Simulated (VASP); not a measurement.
# W5N4 in VASP: reference runs

How does W5N4 come out in PBE? The cell is run as given.

Program: VASP 6.6.1. These are calculated values, not measurements. Logs are shortened: lines on timing, memory, paths and dates and some standing lists are left out, and cuts for length are marked.

## Step 1: The cell of the first run

The cell holds a slab with vacuum, 9 atoms: a = 2.890 Å, b = 2.890 Å, c = 26.320 Å, α = 90.00°, β = 90.00°, γ = 120.00°.

## Step 2: Single point, PBE (the (0 0 1) slab of WN, cut from the database cell, not relaxed)

The input, INCAR:

```
ALGO = Normal
DIPOL = 0.5 0.5 0.500
EDIFF = 1E-7
ENCUT = 520
GGA = PE
IDIPOL = 3
ISIF = 2
ISMEAR = -1
LASPH = True
LCHARG = False
LDIPOL = True
LREAL = False
LWAVE = False
NBANDS = 55
NELM = 100
PREC = Accurate
SIGMA = 0.05
```

The input, KPOINTS:

```
k-points
0
Gamma
  11 11 1
```

The input, POSCAR:

```
W5N4
1.0
    2.8899985204      0.0000000000      0.0000000000
   -1.4449992602      2.5028121356      0.0000000000
    0.0000000000      0.0000000000     26.3200000000
W N
5 4
Direct
    0.3333333333      0.6666666666      0.2849544073
    0.3333333333      0.6666666666      0.3924772036
    0.3333333333      0.6666666666      0.5000000000
    0.3333333333      0.6666666666      0.6075227964
    0.3333333333      0.6666666666      0.7150455927
    0.0000000000      0.0000000000      0.3387158055
    0.0000000000      0.0000000000      0.4462386018
    0.0000000000      0.0000000000      0.5537613982
    0.0000000000      0.0000000000      0.6612841945
```

Potentials or basis: VASP PAW PBE potentials, release 64 (W_sv, N).

Started as:

```sh
> cat potpaw_PBE.64/W_sv/POTCAR potpaw_PBE.64/N/POTCAR > POTCAR
> mpirun -np 1 vasp_std > vasp.out
```

OUTCAR:

```text
EDIFF = 1E-7
   ENCUT = 520
   GGA = PE
   ISIF = 2
   ISMEAR = -1
   LASPH = True
   LREAL = False
   NELM = 100
   PREC = Accurate

 ion  position               nearest neighbor table
   1  0.333  0.667  0.285-   6 2.19   6 2.19   6 2.19   2 2.83
   2  0.333  0.667  0.392-   6 2.19   6 2.19   6 2.19   7 2.19   7 2.19   7 2.19   1 2.83   3 2.83

   3  0.333  0.667  0.500-   7 2.19   8 2.19   7 2.19   8 2.19   7 2.19   8 2.19   2 2.83   4 2.83

   4  0.333  0.667  0.608-   9 2.19   9 2.19   9 2.19   8 2.19   8 2.19   8 2.19   5 2.83   3 2.83

   5  0.333  0.667  0.715-   9 2.19   9 2.19   9 2.19   4 2.83
   6  0.000  0.000  0.339-   2 2.19   2 2.19   2 2.19   1 2.19   1 2.19   1 2.19
   7  0.000  0.000  0.446-   2 2.19   3 2.19   2 2.19   2 2.19   3 2.19   3 2.19
   8  0.000  0.000  0.554-   4 2.19   3 2.19   4 2.19   4 2.19   3 2.19   3 2.19
   9  0.000  0.000  0.661-   4 2.19   4 2.19   4 2.19   5 2.19   5 2.19   5 2.19

  LATTYP: Found a hexagonal cell.
 ALAT       =     2.8899985204
 C/A-ratio  =     9.1072710987

  Lattice vectors:

 A1 = (   2.8899985204,   0.0000000000,   0.0000000000)
 A2 = (  -1.4449992602,   2.5028121356,   0.0000000000)
 A3 = (   0.0000000000,   0.0000000000,  26.3200000000)

Analysis of symmetry for initial positions (statically):
=====================================================================
 Subroutine PRICEL returns:
 Original cell was already a primitive cell.

 Routine SETGRP: Setting up the symmetry group for a
 hexagonal supercell.

 Subroutine GETGRP returns: Found 12 space group operations
 (whereof 12 operations were pure point group operations)
 out of a pool of 24 trial point group operations.

The static configuration has the point symmetry D_3h.

Analysis of symmetry for dynamics (positions and initial velocities):
=====================================================================
 Subroutine PRICEL returns:
 Original cell was already a primitive cell.

 Routine SETGRP: Setting up the symmetry group for a
 hexagonal supercell.

 Subroutine GETGRP returns: Found 12 space group operations
 (whereof 12 operations were pure point group operations)
 out of a pool of 24 trial point group operations.

The dynamic configuration has the point symmetry D_3h.

 Subroutine INISYM returns: Found 12 space group operations
 (whereof 12 operations are pure point group operations),
 and found     1 'primitive' translations

----------------------------------------------------------------------------------------

                                     Primitive cell

  volume of cell :     190.3758

  direct lattice vectors                    reciprocal lattice vectors
     2.889998520  0.000000000  0.000000000     0.346020938  0.199775282  0.000000000
    -1.444999260  2.502812136  0.000000000     0.000000000  0.399550564  0.000000000
     0.000000000  0.000000000 26.320000000     0.000000000  0.000000000  0.037993921

  length of vectors
     2.889998520  2.889998520 26.320000000     0.399550564  0.399550564  0.037993921

  position of ions in fractional coordinates (direct lattice)
     0.333333333  0.666666667  0.284954407
     0.333333333  0.666666667  0.392477204
     0.333333333  0.666666667  0.500000000
     0.333333333  0.666666667  0.607522796
     0.333333333  0.666666667  0.715045593
     0.000000000  0.000000000  0.338715806
     0.000000000  0.000000000  0.446238602
     0.000000000  0.000000000  0.553761398
     0.000000000  0.000000000  0.661284194

  ion indices of the primitive-cell ions
   primitive index   ion index
                 1           1
                 2           2
                 3           3
                 4           4
                 5           5
                 6           6
                 7           7
                 8           8
                 9           9

----------------------------------------------------------------------------------------

 KPOINTS: k-points

Automatic generation of k-mesh.
 Grid dimensions read from file:
 generate k-points for:   11   11    1

 Generating k-lattice:

  Cartesian coordinates                     Fractional coordinates (reciprocal lattice)
     0.031456449  0.018161389  0.000000000     0.090909091 -0.000000000  0.000000000
     0.000000000  0.036322779  0.000000000     0.000000000  0.090909091  0.000000000
     0.000000000  0.000000000  0.037993921     0.000000000  0.000000000  1.000000000

  Length of vectors
     0.036322779  0.036322779  0.037993921

  Shift w.r.t. Gamma in fractional coordinates (k-lattice)
     0.000000000  0.000000000  0.000000000

 Subroutine IBZKPT returns following result:
 ===========================================

 Found     16 irreducible k-points:

 Following reciprocal coordinates:
            Coordinates               Weight
  0.000000  0.000000  0.000000      1.000000
  0.090909 -0.000000  0.000000      6.000000
  0.181818 -0.000000  0.000000      6.000000
  0.272727 -0.000000  0.000000      6.000000
  0.363636  0.000000  0.000000      6.000000
  0.454545  0.000000  0.000000      6.000000
[... 8 lines left out ...]
  0.272727  0.272727  0.000000      6.000000
  0.363636  0.272727  0.000000      6.000000
   k-points           NKPTS =     16   k-points in BZ     NKDIM =     16   number of bands    NBANDS=     55
   number of dos      NEDOS =    301   number of ions     NIONS =      9
   total plane-waves  NPLWV = 112896
   dimension x,y,z NGX =    24 NGY =   24 NGZ =  196
   dimension x,y,z NGXF=    48 NGYF=   48 NGZF=  392
   ions per type =               5   4
   NGX,Y,Z   is equivalent  to a cutoff of  13.81, 13.81, 12.38 a.u.
   NGXF,Y,Z  is equivalent  to a cutoff of  27.61, 27.61, 24.76 a.u.
 SYSTEM =  unknown system
   PREC   = accura    normal or accurate (medium, high low for compatibility)
   ISTART =      0    job   : 0-new  1-cont  2-samecut
   ICHARG =      2    charge: 1-file 2-atom 10-const
   ISPIN  =      1    spin polarized calculation?
   LNONCOLLINEAR =      F non collinear calculations
   LSORBIT =      F    spin-orbit coupling
   LASPH  =      T    aspherical Exc in radial PAW
   ENCUT  =  520.0 eV  38.22 Ry    6.18 a.u.   5.37  5.37 48.94*2*pi/ulx,y,z
   NELM   =    100;   NELMIN=  2; NELMDL= -5     # of ELM steps
   EDIFF  = 0.1E-06   stopping-criterion for ELM
   LREAL  =      F    real-space projection
   EDIFFG = 0.1E-05   stopping-criterion for IOM
   NSW    =      0    number of steps for IOM
   IBRION =     -1    ionic relax: 0-MD 1-quasi-New 2-CG
   NFREE  =      0    steps in history (QN), initial steepest desc. (CG)
   ISIF   =      2    stress and relaxation
   ISYM   =      2    0-nonsym 1-usesym 2-fastsym
   POTIM  = 0.5000    time-step for ionic-motion
   TEBEG  =    0.0;   TEEND  =   0.0 temperature during run
   PSTRESS=    0.0 pullay stress
   NELECT =      90.0000    total number of electrons
   NUPDOWN=      -1.0000    fix difference up-down
   EMIN   =  10.00;   EMAX   =-10.00  energy-range for DOS
   EFERMI =   0.00;   METHOD = LEGACY
   ISMEAR =    -1;   SIGMA  =   0.05  broadening in eV -4-tet -1-fermi 0-gaus
   EFERMI_NEDOS =   21; number of points for ismear=-14 and -15
   IALGO  =     38    algorithm
   IMIX   =      4    mixing-type and parameters
     AMIX     =   0.40;   BMIX     =  1.00
     AMIX_MAG =   1.60;   BMIX_MAG =  1.00
  volume/ion in A,a.u.               =      21.15       142.75
  Fermi-wavevector in a.u.,A,eV,Ry     =   1.275318  2.410001 22.128998  1.626435
  Thomas-Fermi vector in A             =   2.408037
   LORBIT       =      0    0 simple, 1 ext, 2 COOP (PROOUT), +10 PAW based schemes
   GGA     = PE    functional components
   LHFCALC =     F    Hartree Fock is set to
   AEXX    =    0.0000 exact exchange contribution
   IVDW    =     0    specifies the selected vdW correction
   LEPSILON=     F    determine dielectric tensor
   LRPA    =     F    only Hartree local field effects (RPA)
 non-spin polarized calculation
  energy-cutoff  :      520.00
  volume of cell :      190.38
 maximum number of plane-waves:      5221
 NGX is ok and might be reduce to    24
   NGX = 11   NGY = 11   NGZ = 97

 dipolmoment           0.000000      0.000000     -0.000000 electrons x Angstroem

 number of electron      89.9999988 magnetization

 dipolmoment           0.000000      0.000000      0.000000 electrons x Angstroem

 Free energy of the ion-electron system (eV)
  ---------------------------------------------------
  ext. energy  EPLUGINS =         0.00000000
  ---------------------------------------------------
  free energy    TOTEN  =       -95.99296572 eV

  energy without entropy =      -95.92979425  energy(sigma->0) =      -95.96137998

 E-fermi :   4.1174     XC(G=0):  -7.9523

 val. band max:        4.1038073520   @ k =   0.0909  -0.0000   0.0000
 cond. band min:       4.1193034413   @ k =   0.2727  -0.0000   0.0000
 fundamental gap:      0.0154960892
 Fermi energy:         4.1173753627

 k-point     1 :       0.0000    0.0000    0.0000
  band No.  band energies     occupation
      1     -71.6496      2.00000
      2     -71.6381      2.00000
      3     -71.6172      2.00000
      4     -70.5661      2.00000
      5     -70.5661      2.00000
      6     -36.5187      2.00000
[... 47 lines left out ...]
     54       5.5928      0.00000
     55       5.8515      0.00000

 k-point     2 :       0.0909   -0.0000    0.0000
  band No.  band energies     occupation
      1     -71.6446      2.00000
      2     -71.6332      2.00000
      3     -71.6124      2.00000
      4     -70.5614      2.00000
      5     -70.5614      2.00000
      6     -36.5036      2.00000
[... 47 lines left out ...]
     54       5.7312      0.00000
     55       5.9087      0.00000
[... 752 lines left out ...]
     54       6.7577      0.00000
     55       6.8349      0.00000

 k-point    16 :       0.3636    0.2727    0.0000
  band No.  band energies     occupation
      1     -71.5799      2.00000
      2     -71.5692      2.00000
      3     -71.5489      2.00000
      4     -70.5007      2.00000
      5     -70.5006      2.00000
      6     -36.3014      2.00000
[... 47 lines left out ...]
     54       6.6499      0.00000
     55       6.8058      0.00000

------------------------ aborting loop because EDIFF is reached ----------------------------------------

 vacuum level on the upper side and lower side of the slab       (xc-potential included)        -0.107        -0.107

  FORCE on cell =-STRESS in cart. coord.  units (eV):
  Direction    XX          YY          ZZ          XY          YZ          ZX
  --------------------------------------------------------------------------------------
  -------------------------------------------------------------------------------------
  Total       -4.5481850     -4.5481850      4.0288091      0.0000000     -0.0000000      0.0000000
  in kB      -38.2769169    -38.2769169     33.9059186      0.0000000     -0.0000000      0.0000000
  external PRESSURE =     -14.2159717 kB  Pullay stress =       0.0000000 kB

 VOLUME and BASIS-vectors are now :
 -----------------------------------------------------------------------------
  energy-cutoff  :      520.00
  volume of cell :      190.38
      direct lattice vectors                 reciprocal lattice vectors
     2.889998520  0.000000000  0.000000000     0.346020938  0.199775282  0.000000000
    -1.444999260  2.502812136  0.000000000     0.000000000  0.399550564  0.000000000
     0.000000000  0.000000000 26.320000000     0.000000000  0.000000000  0.037993921

 POSITION                                       TOTAL-FORCE (eV/Angst)
 -----------------------------------------------------------------------------------
     -0.00000      1.66854      7.50000         0.000000     -0.000000      0.102415
     -0.00000      1.66854     10.33000         0.000000      0.000000     -0.562477
     -0.00000      1.66854     13.16000        -0.000000     -0.000000      0.000000
     -0.00000      1.66854     15.99000         0.000000     -0.000000      0.562477
     -0.00000      1.66854     18.82000        -0.000000      0.000000     -0.102415
      0.00000      0.00000      8.91500        -0.000000     -0.000000     -0.209984
      0.00000      0.00000     11.74500        -0.000000     -0.000000     -0.118899
      0.00000      0.00000     14.57500        -0.000000     -0.000000      0.118899
      0.00000      0.00000     17.40500        -0.000000     -0.000000      0.209984
 -----------------------------------------------------------------------------------
    total drift:                               -0.000000      0.000001     -0.000000

  FREE ENERGIE OF THE ION-ELECTRON SYSTEM (eV)
  ---------------------------------------------------
  free  energy   TOTEN  =       -95.9929657197 eV

  energy  without entropy=      -95.9297942456  energy(sigma->0) =      -95.96137998

 vacuum level on the upper side and lower side of the slab         9.140         9.140
```

Run time: 10 min. Hardware: 1 thread of AMD EPYC 7R43 (Zen 3), shared host; peak memory 0.34 GiB.

What came out:

```yaml
Free_energy: -95.9930 eV
Largest_force: 0.562 eV/Å
Band_gap_on_the_k_mesh: none (metal or under the smearing width)
```

Forces on the atoms (eV/Å):
```
W    0.000  0.000  0.102
W    0.000  0.000 -0.562
W    0.000  0.000  0.000
W    0.000  0.000  0.562
W    0.000  0.000 -0.102
N    0.000  0.000 -0.210
N    0.000  0.000 -0.119
N    0.000  0.000  0.119
N    0.000  0.000  0.210
```

Levels at points of the mesh, in eV from the Fermi level:
| k point | band 43 | band 44 | band 45 | band 46 | band 47 | band 48 |
| --- | --- | --- | --- | --- | --- | --- |
| (0.00, 0.00, 0.00) | -1.56 | -1.43 | -1.43 | -0.86 | -0.86 | -0.47 |

Spin-orbit coupling is left out, which matters for the levels of W.
